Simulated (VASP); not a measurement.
## Core-hole spectrum of Ta2O5

Wanted: the near-edge structure of Ta2O5. The cell has space group P2/m, a computed entry that need not be the common form of this compound. The start is a computed cell from the Materials Project.

Main program and level: VASP 6.6.1; r2SCAN; plane waves and PAW (Ta_pv, O), in the first sound run; inputs show where later runs differ.

Most raw output is cut from this account.

### Step 1. The host crystal

It takes space group P2/m (No. 10, monoclinic). The conventional cell has a = 3.841 Å, b = 3.863 Å, c = 6.778 Å, α = 90.00°, β = 105.57°, γ = 90.00°. Nearest to Ta lie 6 O at 1.90 to 2.21 Å. Nearest to O lie 2 Ta at 1.93 Å. Nearest to O lie 3 Ta at 1.98 to 2.21 Å. Nearest to O lie 2 Ta at 1.90 Å. Farther neighbours and most contacts between anions are not listed.

Structure file:

```
Ta O
1.0
     3.84141    0.00000    0.00000
     0.00000    3.86272    0.00000
    -1.81894    0.00000    6.52896
Ta O
2 5
Direct
  0.64953 0.00000 0.79131
  0.35047 0.00000 0.20869
  0.66212 0.50000 0.79833
  0.33788 0.50000 0.20167
  0.18976 0.00000 0.87062
  0.81024 0.00000 0.12938
  0.50000 0.00000 0.50000
```

### Step 2. Relaxation

The atoms are relaxed first inside the given cell, which is kept (ISIF = 2), since local probes depend on the positions.

Contents of INCAR:

```
SYSTEM = Ta2O5
PREC = Accurate
ENCUT = 520
EDIFF = 1E-06
NELM = 100
ISMEAR = 0
SIGMA = 0.05
LREAL = .FALSE.
ALGO = Normal
METAGGA = R2SCAN
LASPH = .TRUE.
NBANDS = 33
LWAVE = .FALSE.
LCHARG = .FALSE.
KPAR = 8
IBRION = 2
NSW = 60
ISIF = 2
EDIFFG = -0.01
```

Contents of POSCAR:

```
Ta2O5
1.0
    3.8414080139      0.0000000000      0.0000000000
    0.0000000000      3.8627157500      0.0000000000
   -1.8189421445      0.0000000000      6.5289594201
Ta O
2 5
Direct
    0.6495307300      0.0000000000      0.7913145300
    0.3504692700      0.0000000000      0.2086854700
    0.6621243000      0.5000000000      0.7983292900
    0.3378757000      0.5000000000      0.2016707100
    0.1897605700      0.0000000000      0.8706212500
    0.8102394300      0.0000000000      0.1293787500
    0.5000000000      0.0000000000      0.5000000000
```

Contents of KPOINTS:

```
Automatic mesh
0
Gamma
6 5 3
0 0 0
```

Potentials, in the order of the species: Ta_pv and O (PBE family, release 64).

The run is started by

```
$ mpirun -np 8 vasp_std
```

Wall time 8.8 min (8 MPI ranks of AMD EPYC 7R43, shared host); peak memory 1.9 GiB.

The PAW data sets were made with PBE, which is usual practice but a small mismatch for other functionals. The run keeps the 4 symmetry operations of its start, so it cannot find a distortion of lower symmetry.

Hardly anything moved in the relaxation; the energy changed by under 0.2 meV an atom.

Numbers from this step:

```
free energy (TOTEN) : -148.5320 eV
Fermi energy        : 0.8629 eV
pressure            : 0.2578 GPa
```

At r2SCAN, with these data sets, the largest force is down to 0.0053 eV/Å.

### Step 3. Supercell without a hole

This step: LDA; plane waves and PAW (O, Ta_pv, O) (VASP 6.6.1).

System of this step: Ta2O5. The cell holds 56 atoms: 40 O and 16 Ta. Its edges and angles: a = 7.683 Å, b = 7.725 Å, c = 13.555 Å, α = 90.0°, β = 105.6°, γ = 90.0°. It derives from Ta2O5, repeated 2×2×2. Nearest the centre at fractional (0.331, 0.250, 0.399): O1 at 0.00 Å, Ta2 at 1.93 Å, Ta4 at 1.93 Å, O51 at 2.75 Å, O49 at 2.75 Å, O39 at 2.75 Å, O37 at 2.75 Å, O33 at 2.78 Å.

The cell without a hole gives, with ICORELEVEL = 1, the Kohn-Sham core levels of the initial state. It is a supercell, which puts a hole 7.7 Å from its nearest image.

Contents of INCAR:

```
SYSTEM = Ta2O5
PREC = Accurate
ENCUT = 400
EDIFF = 1E-05
NELM = 100
ISMEAR = 0
SIGMA = 0.05
LREAL = Auto
ALGO = Fast
GGA = CA
NBANDS = 248
LASPH = .TRUE.
LWAVE = .FALSE.
LCHARG = .FALSE.
NCORE = 8
ICORELEVEL = 1
```

Contents of POSCAR:

```
Ta2O5
1.0
    7.6828160278      0.0000000000      0.0000000000
    0.0000000000      7.7254315000      0.0000000000
   -3.6378842890      0.0000000000     13.0579188402
O Ta O
1 16 39
Direct
    0.3309113707      0.2500000000      0.3993194340
    0.3242191352      0.0000000000      0.3956512636
    0.3242191352      0.0000000000      0.8956512636
    0.3242191352      0.5000000000      0.3956512636
    0.3242191352      0.5000000000      0.8956512636
    0.8242191352      0.0000000000      0.3956512636
    0.8242191352      0.0000000000      0.8956512636
    0.8242191352      0.5000000000      0.3956512636
    0.8242191352      0.5000000000      0.8956512636
    0.1757808648      0.0000000000      0.1043487364
    0.1757808648      0.0000000000      0.6043487364
    0.1757808648      0.5000000000      0.1043487364
    0.1757808648      0.5000000000      0.6043487364
    0.6757808648      0.0000000000      0.1043487364
    0.6757808648      0.0000000000      0.6043487364
    0.6757808648      0.5000000000      0.1043487364
    0.6757808648      0.5000000000      0.6043487364
    0.3309113707      0.2500000000      0.8993194340
    0.3309113707      0.7500000000      0.3993194340
    0.3309113707      0.7500000000      0.8993194340
    0.8309113707      0.2500000000      0.3993194340
    0.8309113707      0.2500000000      0.8993194340
    0.8309113707      0.7500000000      0.3993194340
    0.8309113707      0.7500000000      0.8993194340
    0.1690886292      0.2500000000      0.1006805660
    0.1690886292      0.2500000000      0.6006805661
    0.1690886292      0.7500000000      0.1006805660
    0.1690886292      0.7500000000      0.6006805661
    0.6690886292      0.2500000000      0.1006805660
    0.6690886292      0.2500000000      0.6006805661
    0.6690886292      0.7500000000      0.1006805660
    0.6690886292      0.7500000000      0.6006805661
    0.0946197783      0.0000000000      0.4352215941
    0.0946197783      0.0000000000      0.9352215941
    0.0946197783      0.5000000000      0.4352215941
    0.0946197783      0.5000000000      0.9352215941
    0.5946197782      0.0000000000      0.4352215941
    0.5946197782      0.0000000000      0.9352215941
    0.5946197782      0.5000000000      0.4352215941
    0.5946197782      0.5000000000      0.9352215941
    0.4053802218      0.0000000000      0.0647784059
    0.4053802218      0.0000000000      0.5647784059
    0.4053802218      0.5000000000      0.0647784059
    0.4053802218      0.5000000000      0.5647784059
    0.9053802217      0.0000000000      0.0647784059
    0.9053802217      0.0000000000      0.5647784059
    0.9053802217      0.5000000000      0.0647784059
    0.9053802217      0.5000000000      0.5647784059
    0.2500000000      0.0000000000      0.2500000000
    0.2500000000      0.0000000000      0.7500000000
    0.2500000000      0.5000000000      0.2500000000
    0.2500000000      0.5000000000      0.7500000000
    0.7500000000      0.0000000000      0.2500000000
    0.7500000000      0.0000000000      0.7500000000
    0.7500000000      0.5000000000      0.2500000000
    0.7500000000      0.5000000000      0.7500000000
```

Contents of KPOINTS:

```
Automatic mesh
0
Gamma
2 2 2
0 0 0
```

PAW data sets: O, Ta_pv and O (PBE family, release 64).

The run is started by

```
$ mpirun -np 8 vasp_std
```

Wall time 8.8 min (8 MPI ranks); peak memory 1.5 GiB; 70 min of CPU time.

These are scalar-relativistic Kohn-Sham levels of the ground state, with no core hole, so they are not binding energies. The PAW data sets were made with PBE, though LDA sets exist; this is a small mismatch.

This step gave:

- free energy (TOTEN): -594.6385 eV
- Fermi energy: 0.9859 eV
- pressure: -9.690 GPa

The two shallowest core shells, for the first atom of each element alone. Core levels, by row:

```csv
atom,shell,level below the valence-band top (eV)
O1,1s,504.2
Ta2,5s,67.64
Ta2,4f,19.61
```

### Step 4. K edge, Wyckoff site O n, full hole

This step: supercell core-hole method, LDA, full hole; plane waves and PAW (O, Ta_pv, O) (VASP 6.6.1).

One core electron is taken from the first atom, which POSCAR lists as a species of its own, and NELECT stays that of the neutral valence shell, so the cell is charged against a background. NBANDS covers the range above the edge. The first density still holds the charge taken from the core, which is what the BRMIX lines of the log report.

Contents of INCAR:

```
SYSTEM = Ta2O5
PREC = Accurate
ENCUT = 400
EDIFF = 1E-06
NELM = 100
ISMEAR = 0
SIGMA = 0.05
LREAL = Auto
ALGO = Normal
GGA = CA
NBANDS = 656
LASPH = .TRUE.
LWAVE = .FALSE.
LCHARG = .FALSE.
ICORELEVEL = 2
CLNT = 1
CLN = 1
CLL = 0
CLZ = 1
CH_LSPEC = .TRUE.
CH_NEDOS = 1500
CH_SIGMA = 0.5
NELECT = 416
```

POSCAR is that of step 3.

KPOINTS is that of step 3.

The run is started by

```
$ mpirun -np 8 vasp_std
```

Elapsed: 30 min, on 8 MPI ranks; peak memory 2.5 GiB.

Numbers from this step:

| Item | Value |
| --- | --- |
| free energy (TOTEN) | -738.1484 eV |
| Fermi energy | 1.345 eV |

The imaginary dielectric function times 10^5 has structure finer than the step of the table below, so its rows give means over 1 eV, whole bins alone (the curve runs from 513 to 558 eV). Peaks (eV: height): xx 519.5: 6.85, 527.1: 3.83, 530.5: 2.76, 537.8: 3.47, 540.6: 3.55, 550.3: 3.24; yy 523.7: 10.6, 526.0: 8.38, 528.2: 10.6, 550.5: 1.69; zz 519.5: 6.76, 527.7: 4.38, 536.8: 3.09, 547.1: 3.34.

Smoothed further by a Gaussian, to a width of roughly 1 to 1.2 eV in all; heights scale with one over the cell volume; the energy axis is the program's own, and the fall at its high end is where NBANDS ends. Table of imaginary dielectric function times 10^5 by photon energy; means over each step:

```csv
photon energy (eV),xx,yy,zz
514,4.4e-5,0,5.2e-5
515,9.0e-4,1.5e-4,0.00145
516,0.00577,0.0146,0.00474
517,0.651,0.0859,0.525
518,4.64,0.118,4.49
519,5.91,0.148,5.67
520,4.39,0.0918,4.52
521,0.688,0.168,1.00
522,0.727,0.893,0.754
523,0.935,5.48,0.714
524,1.24,9.08,1.17
525,1.33,6.19,2.16
526,2.94,8.15,2.46
527,3.79,6.75,3.58
528,3.21,9.41,4.10
529,1.98,6.58,2.88
530,2.22,3.35,1.61
531,2.27,2.07,1.10
532,1.28,1.25,1.24
533,1.77,1.12,1.78
534,1.61,0.568,1.99
535,1.21,0.391,1.55
536,1.75,0.555,1.98
537,2.87,0.834,2.87
538,3.35,0.868,1.80
539,2.43,0.876,1.89
540,2.82,0.580,2.12
541,3.05,0.429,2.08
542,1.42,0.577,1.45
543,1.00,0.854,1.51
544,0.929,0.735,1.72
545,1.20,0.689,1.88
546,1.11,0.797,2.01
547,1.20,0.958,3.17
548,1.55,1.18,3.06
549,2.28,1.40,2.58
550,3.10,1.52,2.29
551,2.49,1.37,1.94
552,0.548,0.385,0.447
553,0.0142,0.0172,0.0111
554,2.1e-5,4.4e-5,1.6e-5
```

The smoothed xx curve reaches a tenth of its top at about 517 eV.

### Step 5. K edge, Wyckoff site O n, half hole

This step: supercell core-hole method, LDA, half hole; plane waves and PAW (O, Ta_pv, O) (VASP 6.6.1).

Half an electron is taken from the core level (CLZ = 0.5) and none is added to the valence: the transition-potential approximation. NBANDS covers the range above the edge. The first density still holds the charge taken from the core, which is what the BRMIX lines of the log report.

Changes to INCAR since step 4:

```diff
@@ -18,3 +18,3 @@
 CLL = 0
-CLZ = 1
+CLZ = 0.5
 CH_LSPEC = .TRUE.
```

POSCAR is that of step 4.

KPOINTS is that of step 4.

The run is started by

```
$ mpirun -np 8 vasp_std
```

Wall time 29 min (8 MPI ranks); peak memory 2.7 GiB; 3.9 h of CPU time.

Numbers from this step:

- free energy (TOTEN): -658.7910 eV
- Fermi energy: 1.177 eV

Smoothed further by a Gaussian, to a width of roughly 1 to 1.2 eV in all; heights scale with one over the cell volume; the energy axis is the program's own, and the fall at its high end is where NBANDS ends. Table of imaginary dielectric function times 10^5 by photon energy; read off at these points:

```csv
photon energy (eV),xx,yy,zz
514.0,6.5e-5,0,2.3e-4
515.0,0.00174,0,0.00707
516.0,0.00133,0.00312,0.00626
517.0,0.0246,0.0815,0.0131
518.0,2.02,0.153,1.87
519.0,7.35,0.195,7.17
520.0,8.47,0.116,8.19
520.2,8.89,0.0916,8.76
521.0,3.93,0.0606,4.07
522.0,1.08,0.240,1.43
523.0,0.891,0.595,0.789
524.0,1.30,4.29,1.03
525.0,1.07,8.13,1.88
526.0,2.25,6.89,2.21
527.0,3.79,6.56,2.93
528.0,4.00,6.31,4.84
528.2,3.95,7.89,4.91
529.0,2.96,13.4,4.31
530.0,2.23,8.09,2.52
531.0,3.19,5.78,1.34
532.0,1.50,2.58,1.31
533.0,1.96,2.07,1.83
534.0,1.82,1.09,2.26
535.0,1.19,0.531,1.66
536.0,1.51,0.613,1.64
537.0,2.46,0.995,3.25
538.0,3.46,1.04,2.16
538.2,3.51,1.09,2.00
539.0,2.93,1.05,2.01
540.0,2.72,0.704,2.23
541.0,4.02,0.464,2.42
542.0,2.13,0.572,1.46
543.0,1.35,0.896,1.57
544.0,1.01,0.774,1.64
545.0,1.31,0.639,1.96
546.0,1.11,0.715,1.71
547.0,1.08,0.856,2.97
548.0,1.23,0.997,3.09
549.0,1.79,1.23,2.99
550.0,2.69,1.17,2.36
551.0,2.32,0.893,2.05
552.0,0.459,0.150,0.386
553.0,0.00788,0.00251,0.00523
554.0,0,0,0
```

The smoothed xx curve reaches a tenth of its top at about 518 eV.

### Step 6. K edge, Wyckoff site O n, no hole

This step: supercell core-hole method, LDA, no hole; plane waves and PAW (O, Ta_pv, O) (VASP 6.6.1).

With CLZ = 0 the final states feel no hole, which shows what the hole does. NBANDS covers the range above the edge.

Changes to INCAR since step 5:

```diff
@@ -18,3 +18,3 @@
 CLL = 0
-CLZ = 0.5
+CLZ = 0
 CH_LSPEC = .TRUE.
@@ -22,2 +22 @@
 CH_SIGMA = 0.5
-NELECT = 416
```

POSCAR is that of step 5.

KPOINTS is that of step 5.

The run is started by

```
$ mpirun -np 8 vasp_std
```

The job ended after 34 min (8 MPI ranks; peak memory 2.6 GiB; 4.5 h of CPU time).

Numbers from this step:

* free energy (TOTEN): -594.6385 eV
* Fermi energy: 0.9073 eV
* pressure: -9.687 GPa

The imaginary dielectric function times 10^5 has structure finer than the step of the table below, so its rows give means over 2 eV, whole bins alone (the curve runs from 514 to 559 eV). Peaks (eV: height): xx 521.0: 10.4, 528.5: 4.18, 541.2: 4.40, 550.4: 2.43; yy 526.1: 7.59, 529.9: 12.1; zz 520.9: 10.1, 529.3: 5.38, 537.4: 3.38, 548.7: 3.28.

Smoothed further by a Gaussian, to a width of roughly 1 to 1.2 eV in all; heights scale with one over the cell volume; the energy axis is the program's own, and the fall at its high end is where NBANDS ends. The imaginary dielectric function times 10^5 by photon energy; means over each step:

```csv
photon energy (eV),xx,yy,zz
516,2.5e-4,0.00918,3.5e-5
518,0.963,0.188,1.03
520,8.44,0.173,8.01
522,5.25,0.113,5.44
524,1.26,1.03,1.25
526,1.95,6.14,2.04
528,3.93,5.22,4.19
530,3.11,11.5,3.79
532,2.51,7.57,1.58
534,1.99,2.61,2.28
536,1.47,0.876,1.83
538,2.96,1.26,2.76
540,3.23,0.898,2.39
542,3.15,0.672,1.87
544,1.38,0.797,1.66
546,1.20,0.683,1.93
548,1.15,0.913,3.00
550,2.07,1.02,2.56
552,0.593,0.191,0.643
554,4.0e-4,1.4e-4,5.3e-4
```

The smoothed xx curve reaches a tenth of its top at about 518 eV.

### Step 7. Summary

This step: supercell core-hole method, LDA; plane waves and PAW (VASP 6.6.1).

This step runs nothing: it gathers the runs above.

Core-hole runs:

```csv
site,hole,cost (core minutes)
O n,full hole,242.6
O n,half hole,235.7
O n,no hole,272.1
```

### Step 8. Outcome

| Quantity | Value |
| --- | --- |
| K edge of O n, full hole | xx reaches a tenth of its top at 517.13 eV on the program's axis; share within the next 5 eV of the next 20 eV: 36 % |
| K edge of O n, half hole | xx reaches a tenth of its top at 517.74 eV on the program's axis; share within the next 5 eV of the next 20 eV: 41 % |
| K edge of O n, no hole | xx reaches a tenth of its top at 518.38 eV on the program's axis; share within the next 5 eV of the next 20 eV: 45 % |

What this shows: The O K edge, for light polarised along x, reaches a tenth of its top at 517.13 eV on the program's axis. That mark passes over any weaker pre-edge, and only dipole transitions enter. In the charged run (full hole) weight just under or at the onset may be a state bound to the hole or the highest filled band counted as a final state; this wasn't checked, so onset and share of that run are in doubt. In the charged run (half hole) weight just under or at the onset may be a state bound to the hole or the highest filled band counted as a final state; this wasn't checked, so onset and share of that run are in doubt. Share of the first 20 eV of absorption that lies within 5 eV of the onset: 45 % with no hole, 41 % with half hole and 36 % with full hole. One site of the element was run (Wyckoff letter n). With 56 atoms and a 2×2×2 mesh the peak shapes still carry the imprint of the mesh. The fall at the high end is where NBANDS ends. The other core electrons stay frozen, so neither the program's energy axis nor the change of TOTEN is an excitation energy; spectra are aligned at the onset when set beside measurement. The given cell is kept, although it stands at -9.7 GPa at LDA and ENCUT = 400 eV, which holds the mismatch of the given cell with this functional and any basis-set error; the relaxation of the atoms, at r2SCAN and ENCUT = 520 eV, gave +0.3 GPa. Not tabulated here, as repeats of values shown or as unfit to read for their mesh, reference level or band range: gaps (K edge, relaxation, supercell without a hole); pressures of a box with vacuum or a charge (K edge); core levels (K edge).

[Lines on the potential files, build, host, timing and source positions are cut from VASP's logs without a mark.]

[Logs are printed without paths, hosts, clocks, repeated set-up lines and the standing remarks that a program may print on its own settings, such as how far it seeks lower states.]

[Hosts, paths, dates, database ids (printed as entryN), source tags and the programs' standing remarks are cut or masked in the printed files.]
